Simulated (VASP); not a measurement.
# ScB2 (P6/mmm) in VASP: further runs, part 3 of 3

VASP 6.6.1.

### Step 5. Single point, PBEsol (equal xx and yy strain of -2 %)

File INCAR:

```
  PREC = Accurate
  ENCUT = 520
  EDIFF = 1E-7
  ISMEAR = -1
  SIGMA = 0.03
  LREAL = False
  LASPH = True
  NELM = 100
  ALGO = Normal
  ISIF = 2
  LWAVE = False
  LCHARG = True
  GGA = PS
  LELF = True
  LVHAR = True
  NBANDS = 16
```

File KPOINTS:

```
regular mesh
0
Gamma
  12 12 9
```

File POSCAR:

```
ScB2
1.0
    3.0869999907      0.0000000000      0.0000000000
   -1.5434999954      2.6734204134      0.0000000000
    0.0000000000      0.0000000000      3.5200000000
Sc B
1 2
Direct
    0.0000000000      0.0000000000      0.0000000000
    0.3333333333      0.6666666667      0.5000000000
    0.6666666667      0.3333333333      0.5000000000
```

Potentials or basis: VASP PAW PBE potentials, release 64 (Sc_sv, B).

Launch:

```sh
$ cat potpaw_PBE.64/Sc_sv/POTCAR potpaw_PBE.64/B/POTCAR > POTCAR
$ mpirun -np 1 vasp_std > vasp.out
```

OUTCAR:

```text
PREC = Accurate
   ENCUT = 520
   EDIFF = 1E-7
   ISMEAR = -1
   LREAL = False
   LASPH = True
   NELM = 100
   ISIF = 2
   GGA = PS

 ion  position               nearest neighbor table
   1  0.000  0.000  0.000-   2 2.50   3 2.50   2 2.50   3 2.50   3 2.50   3 2.50   2 2.50   2 2.50
                             3 2.50   3 2.50   2 2.50   2 2.50
   2  0.333  0.667  0.500-   3 1.78   3 1.78   3 1.78   1 2.50   1 2.50   1 2.50   1 2.50   1 2.50
                             1 2.50
   3  0.667  0.333  0.500-   2 1.78   2 1.78   2 1.78   1 2.50   1 2.50   1 2.50   1 2.50   1 2.50
                             1 2.50

  LATTYP: Found a hexagonal cell.
 ALAT       =     3.0869999907
 C/A-ratio  =     1.1402656335

  Lattice vectors:

 A1 = (   3.0869999907,   0.0000000000,   0.0000000000)
 A2 = (  -1.5434999954,   2.6734204134,   0.0000000000)
 A3 = (   0.0000000000,   0.0000000000,   3.5200000000)

Analysis of symmetry for initial positions (statically):
=====================================================================
 Subroutine PRICEL returns:
 Original cell was already a primitive cell.

 Routine SETGRP: Setting up the symmetry group for a
 hexagonal supercell.

 Subroutine GETGRP returns: Found 24 space group operations
 (whereof 24 operations were pure point group operations)
 out of a pool of 24 trial point group operations.

The static configuration has the point symmetry D_6h.

Analysis of symmetry for dynamics (positions and initial velocities):
=====================================================================
 Subroutine PRICEL returns:
 Original cell was already a primitive cell.

 Routine SETGRP: Setting up the symmetry group for a
 hexagonal supercell.

 Subroutine GETGRP returns: Found 24 space group operations
 (whereof 24 operations were pure point group operations)
 out of a pool of 24 trial point group operations.

The dynamic configuration has the point symmetry D_6h.

 Subroutine INISYM returns: Found 24 space group operations
 (whereof 24 operations are pure point group operations),
 and found     1 'primitive' translations

----------------------------------------------------------------------------------------

                                     Primitive cell

  volume of cell :      29.0500

  direct lattice vectors                    reciprocal lattice vectors
     3.086999991  0.000000000  0.000000000     0.323939100  0.187026327  0.000000000
    -1.543499995  2.673420413  0.000000000     0.000000000  0.374052654  0.000000000
     0.000000000  0.000000000  3.520000000     0.000000000  0.000000000  0.284090909

  length of vectors
     3.086999991  3.086999991  3.520000000     0.374052654  0.374052654  0.284090909

  position of ions in fractional coordinates (direct lattice)
     0.000000000  0.000000000  0.000000000
     0.333333333  0.666666667  0.500000000
     0.666666667  0.333333333  0.500000000

  ion indices of the primitive-cell ions
   primitive index   ion index
                 1           1
                 2           2
                 3           3

----------------------------------------------------------------------------------------

 KPOINTS: regular mesh

Automatic generation of k-mesh.
 Grid dimensions read from file:
 generate k-points for:   12   12    9

 Generating k-lattice:

  Cartesian coordinates                     Fractional coordinates (reciprocal lattice)
     0.026994925  0.015585527  0.000000000     0.083333333  0.000000000  0.000000000
     0.000000000  0.031171054  0.000000000     0.000000000  0.083333333  0.000000000
     0.000000000  0.000000000  0.031565657     0.000000000  0.000000000  0.111111111

  Length of vectors
     0.031171054  0.031171054  0.031565657

  Shift w.r.t. Gamma in fractional coordinates (k-lattice)
     0.000000000  0.000000000  0.000000000

 Subroutine IBZKPT returns following result:
 ===========================================

 Found     95 irreducible k-points:

 Following reciprocal coordinates:
            Coordinates               Weight
  0.000000  0.000000  0.000000      1.000000
  0.083333  0.000000  0.000000      6.000000
  0.166667  0.000000  0.000000      6.000000
  0.250000 -0.000000  0.000000      6.000000
  0.333333 -0.000000  0.000000      6.000000
  0.416667 -0.000000  0.000000      6.000000
[... 16 lines left out ...]
  0.250000 -0.000000  0.111111     12.000000
  0.333333 -0.000000  0.111111     12.000000
 [... further k-points ...]
   k-points           NKPTS =     95   k-points in BZ     NKDIM =     95   number of bands    NBANDS=     16
   number of dos      NEDOS =    301   number of ions     NIONS =      3
   total plane-waves  NPLWV =  16128
   dimension x,y,z NGX =    24 NGY =   24 NGZ =   28
   dimension x,y,z NGXF=    48 NGYF=   48 NGZF=   56
   ions per type =               1   2
   NGX,Y,Z   is equivalent  to a cutoff of  12.92, 12.92, 13.22 a.u.
   NGXF,Y,Z  is equivalent  to a cutoff of  25.85, 25.85, 26.45 a.u.
 SYSTEM =  unknown system
   PREC   = accura    normal or accurate (medium, high low for compatibility)
   ISTART =      0    job   : 0-new  1-cont  2-samecut
   ICHARG =      2    charge: 1-file 2-atom 10-const
   ISPIN  =      1    spin polarized calculation?
   LNONCOLLINEAR =      F non collinear calculations
   LSORBIT =      F    spin-orbit coupling
   LASPH  =      T    aspherical Exc in radial PAW
   ENCUT  =  520.0 eV  38.22 Ry    6.18 a.u.   5.74  5.74  6.54*2*pi/ulx,y,z
   NELM   =    100;   NELMIN=  2; NELMDL= -5     # of ELM steps
   EDIFF  = 0.1E-06   stopping-criterion for ELM
   LREAL  =      F    real-space projection
   EDIFFG = 0.1E-05   stopping-criterion for IOM
   NSW    =      0    number of steps for IOM
   IBRION =     -1    ionic relax: 0-MD 1-quasi-New 2-CG
   NFREE  =      0    steps in history (QN), initial steepest desc. (CG)
   ISIF   =      2    stress and relaxation
   ISYM   =      2    0-nonsym 1-usesym 2-fastsym
   POTIM  = 0.5000    time-step for ionic-motion
   TEBEG  =    0.0;   TEEND  =   0.0 temperature during run
   PSTRESS=    0.0 pullay stress
   NELECT =      17.0000    total number of electrons
   NUPDOWN=      -1.0000    fix difference up-down
   EMIN   =  10.00;   EMAX   =-10.00  energy-range for DOS
   EFERMI =   0.00;   METHOD = LEGACY
   ISMEAR =    -1;   SIGMA  =   0.03  broadening in eV -4-tet -1-fermi 0-gaus
   EFERMI_NEDOS =   21; number of points for ismear=-14 and -15
   IALGO  =     38    algorithm
   IMIX   =      4    mixing-type and parameters
     AMIX     =   0.40;   BMIX     =  1.00
     AMIX_MAG =   1.60;   BMIX_MAG =  1.00
  volume/ion in A,a.u.               =       9.68        65.35
  Fermi-wavevector in a.u.,A,eV,Ry     =   1.369333  2.587663 25.511901  1.875072
  Thomas-Fermi vector in A             =   2.495217
   LORBIT       =      0    0 simple, 1 ext, 2 COOP (PROOUT), +10 PAW based schemes
   GGA     = PS    functional components
   LHFCALC =     F    Hartree Fock is set to
   AEXX    =    0.0000 exact exchange contribution
   IVDW    =     0    specifies the selected vdW correction
   LEPSILON=     F    determine dielectric tensor
   LRPA    =     F    only Hartree local field effects (RPA)
 non-spin polarized calculation
  energy-cutoff  :      520.00
  volume of cell :       29.05
 maximum number of plane-waves:       800
 NGX is ok and might be reduce to    24
   NGX = 11   NGY = 11   NGZ = 13

 number of electron      17.0000002 magnetization

 Free energy of the ion-electron system (eV)
  ---------------------------------------------------
  ext. energy  EPLUGINS =         0.00000000
  ---------------------------------------------------
  free energy    TOTEN  =       -23.33002557 eV

  energy without entropy =      -23.32861148  energy(sigma->0) =      -23.32931853

 E-fermi :   6.1621     XC(G=0): -12.1817

 val. band max:        6.1239649873   @ k =   0.2500  -0.0000   0.0000
 cond. band min:       6.2065487050   @ k =   0.1667   0.1667   0.4444
 fundamental gap:      0.0825837177
 Fermi energy:         6.1621450677

 k-point     1 :       0.0000    0.0000    0.0000
  band No.  band energies     occupation
      1     -41.7371      2.00000
      2     -20.5803      2.00000
      3     -20.2094      2.00000
      4     -20.2094      2.00000
      5      -5.5945      2.00000
      6       4.4643      2.00000
[... 8 lines left out ...]
     15      13.0767      0.00000
     16      13.8272      0.00000
[... 419 lines left out ...]
 k-point    24 :       0.3333   -0.0000    0.1111
  band No.  band energies     occupation
      1     -41.6688      2.00000
      2     -20.6738      2.00000
      3     -20.5132      2.00000
      4     -20.3111      2.00000
      5      -3.5498      2.00000
      6       1.1395      2.00000
[... 8 lines left out ...]
     15      14.1926      0.00000
     16      16.5235      0.00000

 [... further k-points ...]
[... 5 lines left out ...]
  --------------------------------------------------------------------------------------
  -------------------------------------------------------------------------------------
  Total        1.2958866      1.2958866     -0.2862654     -0.0000000      0.0000000     -0.0000000
  in kB       71.4711935     71.4711935    -15.7882077     -0.0000000      0.0000000     -0.0000000
  external PRESSURE =      42.3847264 kB  Pullay stress =       0.0000000 kB

 VOLUME and BASIS-vectors are now :
 -----------------------------------------------------------------------------
  energy-cutoff  :      520.00
  volume of cell :       29.05
      direct lattice vectors                 reciprocal lattice vectors
     3.086999991  0.000000000  0.000000000     0.323939100  0.187026327  0.000000000
    -1.543499995  2.673420413  0.000000000     0.000000000  0.374052654  0.000000000
     0.000000000  0.000000000  3.520000000     0.000000000  0.000000000  0.284090909

 POSITION                                       TOTAL-FORCE (eV/Angst)
 -----------------------------------------------------------------------------------
      0.00000      0.00000      0.00000         0.000000      0.000000      0.000000
     -0.00000      1.78228      1.76000        -0.000000      0.000000      0.000000
      1.54350      0.89114      1.76000         0.000000     -0.000000      0.000000
 -----------------------------------------------------------------------------------
    total drift:                               -0.000000      0.000000      0.000000

  FREE ENERGIE OF THE ION-ELECTRON SYSTEM (eV)
  ---------------------------------------------------
  free  energy   TOTEN  =       -23.3300255673 eV

  energy  without entropy=      -23.3286114846  energy(sigma->0) =      -23.32931853
```

It took 1.7 min on 1 thread of AMD EPYC 7R13, shared host; peak memory 0.14 GiB.

Results:

```
Free energy            : -23.3300 eV
Pressure               : 4.2 GPa
Band gap on the k mesh : zero (an odd number of electrons rules out a gap without spin polarisation)
```

Levels at points of the mesh, in eV from the Fermi level:
| k point | band 7 | band 8 | band 9 | band 10 | band 11 | band 12 |
| --- | --- | --- | --- | --- | --- | --- |
| (0.00, 0.00, 0.00) | -0.76 | -0.76 | -0.56 | 4.27 | 4.27 | 4.95 |
| (0.50, 0.00, 0.00) | -2.09 | -1.84 | -0.47 | 3.53 | 3.72 | 5.35 |

Caveat: the cell differs from its parent crystal (equal xx and yy strain of -2 %); the stress differs along the axes, from -2 to 7 GPa; the PAW data sets were made with another functional, which shifts forces and pressure a little.

### Step 6. Summary

| cell | gap on the mesh (eV) | pressure (GPa) |
| --- | --- | --- |
| a = 3.150, b = 3.150, c = 3.590 Å, angles 90.0, 90.0, 120.0°, 3 atoms | none | -7.4 |
| a = 3.171, b = 3.171, c = 3.543 Å, angles 90.0, 90.0, 120.0°, 3 atoms | none | -7.9 |
| a = 3.212, b = 3.212, c = 3.589 Å, angles 90.0, 90.0, 120.0°, 3 atoms | none | -14.0 |
| a = 3.087, b = 3.087, c = 3.520 Å, angles 90.0, 90.0, 120.0°, 3 atoms | none | 4.2 |

Alike in all rows: task single point; level PBEsol; potentials or basis VASP PAW PBE potentials, release 64 (Sc_sv, B); no spin polarisation; k mesh 12 × 12 × 9; cutoff (eV) 520; smearing fermi-dirac 0.03 eV.

Caveats: the PAW data sets were made with another functional, which shifts forces and pressure a little; the cell stands under tension (at least some runs); the stress differs along the axes, from -11 to -5 GPa (at least some runs); the stress differs along the axes, from -2 to 7 GPa (at least some runs).

Absolute energies hang on the potentials; compare differences alone.

The gap in the log of VASP goes by the Fermi energy; the results here count the filled bands.